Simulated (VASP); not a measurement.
# YSb (P1) in VASP: single point with PBEsol

Aim: the single point of YSb with PBEsol.

Program: VASP 6.6.1. These are calculated values, not measurements. Logs are shortened: lines on timing, memory, paths and dates and some standing lists are left out, and cuts for length are marked.

### 1 The cell of the first run

The typed cell holds 2 atoms: a = 4.377 Å, b = 4.377 Å, c = 4.377 Å, α = 60.00°, β = 60.00°, γ = 60.00°.

### 2 Single point, PBEsol

The input, INCAR:

```
PREC = Accurate
ENCUT = 500
EDIFF = 1E-6
ISMEAR = 0
SIGMA = 0.05
LREAL = F
LASPH = T
NELM = 120
ALGO = Normal
ISIF = 2
LWAVE = F
LCHARG = F
GGA = PS
NBANDS = 15
GGA_COMPAT = F
```

The input, KPOINTS:

```
regular mesh
0
Gamma
  10 10 10
```

The input, POSCAR:

```
YSb
1.0
    0.0000000000      3.0950000000      3.0950000000
    3.0950000000      0.0000000000      3.0950000000
    3.0950000000      3.0950000000      0.0000000000
Y Sb
1 1
Direct
    0.5008346664      0.5375905551      0.4708655260
    0.0000000000      0.0000000000      0.0000000000
```

Potentials or basis: VASP PAW PBE potentials, release 64 (Y_sv, Sb).

Started as:

```
$ cat potpaw_PBE.64/Y_sv/POTCAR potpaw_PBE.64/Sb/POTCAR > POTCAR
$ mpirun -np 1 vasp_std > vasp.out
```

OUTCAR:

```text
PREC = Accurate
   ENCUT = 500
   EDIFF = 1E-6
   ISMEAR = 0
   LREAL = F
   LASPH = T
   NELM = 120
   ISIF = 2
   GGA = PS

 ion  position               nearest neighbor table
   1  0.501  0.538  0.471-   2 2.98   2 3.01   2 3.07   2 3.12   2 3.18   2 3.22
   2  0.000  0.000  0.000-   1 2.98   1 3.01   1 3.07   1 3.12   1 3.18   1 3.22

  LATTYP: Found a face centered cubic cell.
 ALAT       =     6.1900000000

  Lattice vectors:

 A1 = (   0.0000000000,   3.0950000000,   3.0950000000)
 A2 = (   3.0950000000,   0.0000000000,   3.0950000000)
 A3 = (   3.0950000000,   3.0950000000,   0.0000000000)

Analysis of symmetry for initial positions (statically):
=====================================================================
 Subroutine PRICEL returns:
 Original cell was already a primitive cell.

 Routine SETGRP: Setting up the symmetry group for a
 face centered cubic supercell.

 Subroutine GETGRP returns: Found  1 space group operations
 (whereof  1 operations were pure point group operations)
 out of a pool of 48 trial point group operations.

The static configuration has the point symmetry C_1 .

Analysis of symmetry for dynamics (positions and initial velocities):
=====================================================================
 Subroutine PRICEL returns:
 Original cell was already a primitive cell.

 Routine SETGRP: Setting up the symmetry group for a
 face centered cubic supercell.

 Subroutine GETGRP returns: Found  1 space group operations
 (whereof  1 operations were pure point group operations)
 out of a pool of 48 trial point group operations.

The dynamic configuration has the point symmetry C_1 .

 Subroutine INISYM returns: Found  1 space group operations
 (whereof  1 operations are pure point group operations),
 and found     1 'primitive' translations

----------------------------------------------------------------------------------------

                                     Primitive cell

  volume of cell :      59.2942

  direct lattice vectors                    reciprocal lattice vectors
     0.000000000  3.095000000  3.095000000    -0.161550889  0.161550889  0.161550889
     3.095000000  0.000000000  3.095000000     0.161550889 -0.161550889  0.161550889
     3.095000000  3.095000000  0.000000000     0.161550889  0.161550889 -0.161550889

  length of vectors
     4.376990976  4.376990976  4.376990976     0.279814347  0.279814347  0.279814347

  position of ions in fractional coordinates (direct lattice)
     0.500834666  0.537590555  0.470865526
     0.000000000  0.000000000  0.000000000

  ion indices of the primitive-cell ions
   primitive index   ion index
                 1           1
                 2           2

----------------------------------------------------------------------------------------

 KPOINTS: regular mesh

Automatic generation of k-mesh.
 Grid dimensions read from file:
 generate k-points for:   10   10   10

 Generating k-lattice:

  Cartesian coordinates                     Fractional coordinates (reciprocal lattice)
    -0.016155089  0.016155089  0.016155089     0.100000000  0.000000000  0.000000000
     0.016155089 -0.016155089  0.016155089     0.000000000  0.100000000  0.000000000
     0.016155089  0.016155089 -0.016155089     0.000000000  0.000000000  0.100000000

  Length of vectors
     0.027981435  0.027981435  0.027981435

  Shift w.r.t. Gamma in fractional coordinates (k-lattice)
     0.000000000  0.000000000  0.000000000

 Subroutine IBZKPT returns following result:
 ===========================================

 Found    504 irreducible k-points:

 Following reciprocal coordinates:
            Coordinates               Weight
  0.000000  0.000000  0.000000      1.000000
  0.100000  0.000000  0.000000      2.000000
  0.000000  0.100000  0.000000      2.000000
  0.000000  0.000000  0.100000      2.000000
  0.100000  0.100000  0.100000      2.000000
  0.200000  0.000000  0.000000      2.000000
[... 16 lines left out ...]
  0.000000  0.100000  0.100000      2.000000
  0.100000  0.000000  0.100000      2.000000
 [... further k-points ...]
   k-points           NKPTS =    504   k-points in BZ     NKDIM =    504   number of bands    NBANDS=     15
   number of dos      NEDOS =    301   number of ions     NIONS =      2
   total plane-waves  NPLWV =  32768
   dimension x,y,z NGX =    32 NGY =   32 NGZ =   32
   dimension x,y,z NGXF=    64 NGYF=   64 NGZF=   64
   ions per type =               1   1
   NGX,Y,Z   is equivalent  to a cutoff of  12.15, 12.15, 12.15 a.u.
   NGXF,Y,Z  is equivalent  to a cutoff of  24.31, 24.31, 24.31 a.u.
 SYSTEM =  unknown system
   PREC   = accura    normal or accurate (medium, high low for compatibility)
   ISTART =      0    job   : 0-new  1-cont  2-samecut
   ICHARG =      2    charge: 1-file 2-atom 10-const
   ISPIN  =      1    spin polarized calculation?
   LNONCOLLINEAR =      F non collinear calculations
   LSORBIT =      F    spin-orbit coupling
   LASPH  =      T    aspherical Exc in radial PAW
   ENCUT  =  500.0 eV  36.75 Ry    6.06 a.u.   7.98  7.98  7.98*2*pi/ulx,y,z
   NELM   =    120;   NELMIN=  2; NELMDL= -5     # of ELM steps
   EDIFF  = 0.1E-05   stopping-criterion for ELM
   LREAL  =      F    real-space projection
   EDIFFG = 0.1E-04   stopping-criterion for IOM
   NSW    =      0    number of steps for IOM
   IBRION =     -1    ionic relax: 0-MD 1-quasi-New 2-CG
   NFREE  =      0    steps in history (QN), initial steepest desc. (CG)
   ISIF   =      2    stress and relaxation
   ISYM   =      2    0-nonsym 1-usesym 2-fastsym
   POTIM  = 0.5000    time-step for ionic-motion
   TEBEG  =    0.0;   TEEND  =   0.0 temperature during run
   PSTRESS=    0.0 pullay stress
   NELECT =      16.0000    total number of electrons
   NUPDOWN=      -1.0000    fix difference up-down
   EMIN   =  10.00;   EMAX   =-10.00  energy-range for DOS
   EFERMI =   0.00;   METHOD = LEGACY
   ISMEAR =     0;   SIGMA  =   0.05  broadening in eV -4-tet -1-fermi 0-gaus
   EFERMI_NEDOS =   21; number of points for ismear=-14 and -15
   IALGO  =     38    algorithm
   IMIX   =      4    mixing-type and parameters
     AMIX     =   0.40;   BMIX     =  1.00
     AMIX_MAG =   1.60;   BMIX_MAG =  1.00
  volume/ion in A,a.u.               =      29.65       200.07
  Fermi-wavevector in a.u.,A,eV,Ry     =   1.057899  1.999139 15.226962  1.119150
  Thomas-Fermi vector in A             =   2.193189
   LORBIT       =      0    0 simple, 1 ext, 2 COOP (PROOUT), +10 PAW based schemes
   GGA     = PS    functional components
   LHFCALC =     F    Hartree Fock is set to
   AEXX    =    0.0000 exact exchange contribution
   IVDW    =     0    specifies the selected vdW correction
   LEPSILON=     F    determine dielectric tensor
   LRPA    =     F    only Hartree local field effects (RPA)
 non-spin polarized calculation
 Gauss-broadening in eV      SIGMA  =   0.05
  energy-cutoff  :      500.00
  volume of cell :       59.29
 maximum number of plane-waves:      1524
   NGX = 15   NGY = 15   NGZ = 15

 number of electron      16.0000000 magnetization

 Free energy of the ion-electron system (eV)
  ---------------------------------------------------
  ext. energy  EPLUGINS =         0.00000000
  ---------------------------------------------------
  free energy    TOTEN  =       -13.71186397 eV

  energy without entropy =      -13.71135687  energy(sigma->0) =      -13.71161042

 E-fermi :   5.0644     XC(G=0):  -9.7868

 val. band max:        5.0623373258   @ k =   0.1000   0.1000   0.0000
 cond. band min:       5.0644564875   @ k =   0.0000   0.0000   0.1000
 fundamental gap:      0.0021191617
 Fermi energy:         5.0643865298

 k-point     1 :       0.0000    0.0000    0.0000
  band No.  band energies     occupation
      1     -37.7979      2.00000
      2     -17.7846      2.00000
      3     -17.7823      2.00000
      4     -17.7799      2.00000
      5      -4.8616      2.00000
      6       5.4197      0.00000
      7       5.4664      0.00000
      8       5.5318      0.00000
      9       6.0645      0.00000
     10       6.2840      0.00000
     11       6.3978      0.00000
     12       6.7960      0.00000
     13       6.9275      0.00000
     14       8.8322      0.00000
     15      11.4530      0.00000

 k-point     2 :       0.1000    0.0000    0.0000
  band No.  band energies     occupation
      1     -37.7974      2.00000
      2     -17.7931      2.00000
      3     -17.7837      2.00000
      4     -17.7810      2.00000
      5      -4.7566      2.00000
      6       4.5179      2.00000
      7       4.9884      1.96838
      8       5.1483      0.01768
      9       6.2092      0.00000
     10       6.2622      0.00000
     11       6.4531      0.00000
     12       7.5429      0.00000
     13       7.6619      0.00000
     14       9.5241      0.00000
     15      11.7615      0.00000

 k-point     3 :       0.0000    0.1000    0.0000
  band No.  band energies     occupation
      1     -37.7974      2.00000
      2     -17.7928      2.00000
      3     -17.7838      2.00000
      4     -17.7810      2.00000
      5      -4.7570      2.00000
      6       4.5800      2.00000
      7       4.9758      1.98775
      8       5.0085      1.88596
      9       6.2351      0.00000
     10       6.2926      0.00000
     11       6.5581      0.00000
     12       7.5423      0.00000
     13       7.5859      0.00000
     14       9.5339      0.00000
     15      11.7591      0.00000

 k-point     4 :       0.0000    0.0000    0.1000
  band No.  band energies     occupation
      1     -37.7974      2.00000
      2     -17.7927      2.00000
      3     -17.7838      2.00000
      4     -17.7812      2.00000
      5      -4.7568      2.00000
      6       4.5512      2.00000
      7       4.9827      1.97915
      8       5.0645      0.99842
      9       6.2247      0.00000
     10       6.2946      0.00000
     11       6.5001      0.00000
     12       7.5620      0.00000
     13       7.6007      0.00000
     14       9.5301      0.00000
     15      11.7601      0.00000
[... 307 lines left out ...]
 k-point    22 :       0.1000    0.1000    0.0000
  band No.  band energies     occupation
      1     -37.7973      2.00000
      2     -17.7931      2.00000
      3     -17.7853      2.00000
      4     -17.7830      2.00000
      5      -4.7248      2.00000
      6       4.2608      2.00000
      7       5.0227      1.76127
      8       5.0623      1.04622
      9       5.8754      0.00000
     10       6.6492      0.00000
     11       6.9655      0.00000
     12       7.0657      0.00000
     13       7.6718      0.00000
     14       9.9387      0.00000
     15      11.8689      0.00000

 k-point    23 :       0.0000    0.1000    0.1000
  band No.  band energies     occupation
      1     -37.7973      2.00000
      2     -17.7897      2.00000
      3     -17.7867      2.00000
      4     -17.7849      2.00000
      5      -4.7252      2.00000
      6       4.2501      2.00000
      7       5.0321      1.63897
      8       5.0812      0.63393
      9       5.9218      0.00000
     10       6.5450      0.00000
     11       6.8497      0.00000
     12       7.1876      0.00000
     13       7.7139      0.00000
     14       9.9326      0.00000
     15      11.8677      0.00000

 k-point    24 :       0.1000    0.0000    0.1000
  band No.  band energies     occupation
      1     -37.7973      2.00000
      2     -17.7913      2.00000
      3     -17.7871      2.00000
      4     -17.7830      2.00000
      5      -4.7250      2.00000
      6       4.2558      2.00000
      7       5.0115      1.86552
      8       5.0893      0.48076
      9       5.8931      0.00000
     10       6.5827      0.00000
     11       6.9574      0.00000
     12       7.0900      0.00000
     13       7.6975      0.00000
     14       9.9358      0.00000
     15      11.8682      0.00000

 [... further k-points ...]

------------------------ aborting loop because EDIFF is reached ----------------------------------------

  FORCE on cell =-STRESS in cart. coord.  units (eV):
  Direction    XX          YY          ZZ          XY          YZ          ZX
  --------------------------------------------------------------------------------------
  -------------------------------------------------------------------------------------
  Total       -0.7724525     -0.5856563     -0.4144680      0.0277083      0.1212363     -0.0381021
  in kB      -20.8723043    -15.8249173    -11.1992689      0.7487002      3.2759043     -1.0295504
  external PRESSURE =     -15.9654968 kB  Pullay stress =       0.0000000 kB

 VOLUME and BASIS-vectors are now :
 -----------------------------------------------------------------------------
  energy-cutoff  :      500.00
  volume of cell :       59.29
      direct lattice vectors                 reciprocal lattice vectors
     0.000000000  3.095000000  3.095000000    -0.161550889  0.161550889  0.161550889
     3.095000000  0.000000000  3.095000000     0.161550889 -0.161550889  0.161550889
     3.095000000  3.095000000  0.000000000     0.161550889  0.161550889 -0.161550889

 POSITION                                       TOTAL-FORCE (eV/Angst)
 -----------------------------------------------------------------------------------
      3.12117      3.00741      3.21393        -0.115259      0.397871     -0.552273
      0.00000      0.00000      0.00000         0.115259     -0.397871      0.552273
 -----------------------------------------------------------------------------------
    total drift:                                0.000027     -0.000065      0.000085

  FREE ENERGIE OF THE ION-ELECTRON SYSTEM (eV)
  ---------------------------------------------------
  free  energy   TOTEN  =       -13.7118639684 eV

  energy  without entropy=      -13.7113568695  energy(sigma->0) =      -13.71161042
```

Run time: 4.7 min. Hardware: 1 thread of Intel Xeon 8481C, shared host; peak memory 0.6 GiB.

What came out:

```yaml
Free_energy: -13.7119 eV
Pressure: -1.6 GPa
Largest_force: 0.690 eV/Å
Band_gap_on_the_k_mesh: zero (bands 8 and 9 overlap by 0.85 eV)
```

Forces on the atoms (eV/Å):
```
Y   -0.115  0.398 -0.552
Sb   0.115 -0.398  0.552
```

Levels at points of the mesh, in eV from the Fermi level:
| k point | band 4 | band 5 | band 6 | band 7 | band 8 | band 9 | band 10 | band 11 | band 12 | band 13 |
| --- | --- | --- | --- | --- | --- | --- | --- | --- | --- | --- |
| (0.00, 0.00, 0.00) | -22.84 | -9.93 | 0.36 | 0.40 | 0.47 | 1.00 | 1.22 | 1.33 | 1.73 | 1.86 |
| (0.50, 0.00, 0.00) | -22.85 | -8.46 | -4.28 | -1.83 | -1.81 | 2.77 | 2.78 | 3.02 | 3.20 | 5.82 |
| (0.00, 0.50, 0.00) | -22.85 | -8.47 | -4.27 | -1.86 | -1.85 | 2.79 | 2.80 | 3.03 | 3.26 | 5.95 |
| (0.00, 0.00, 0.50) | -22.85 | -8.47 | -4.28 | -1.85 | -1.83 | 2.78 | 2.80 | 3.03 | 3.24 | 5.90 |
| (0.50, 0.50, 0.50) | -22.85 | -8.46 | -4.28 | -1.84 | -1.81 | 2.78 | 2.78 | 3.02 | 3.20 | 5.83 |
| (0.50, 0.50, 0.00) | -22.88 | -8.76 | -2.96 | -0.95 | -0.81 | -0.39 | 2.46 | 2.75 | 3.44 | 3.45 |
| (0.00, 0.50, 0.50) | -22.88 | -8.76 | -2.97 | -1.09 | -0.83 | -0.23 | 2.48 | 2.77 | 3.45 | 3.46 |
| (0.50, 0.00, 0.50) | -22.88 | -8.76 | -2.96 | -1.03 | -0.82 | -0.31 | 2.47 | 2.76 | 3.44 | 3.46 |

Caveat: the PAW data sets were made with another functional, which shifts forces and pressure a little; spin-orbit coupling is left out, which moves the levels of the heavy elements.
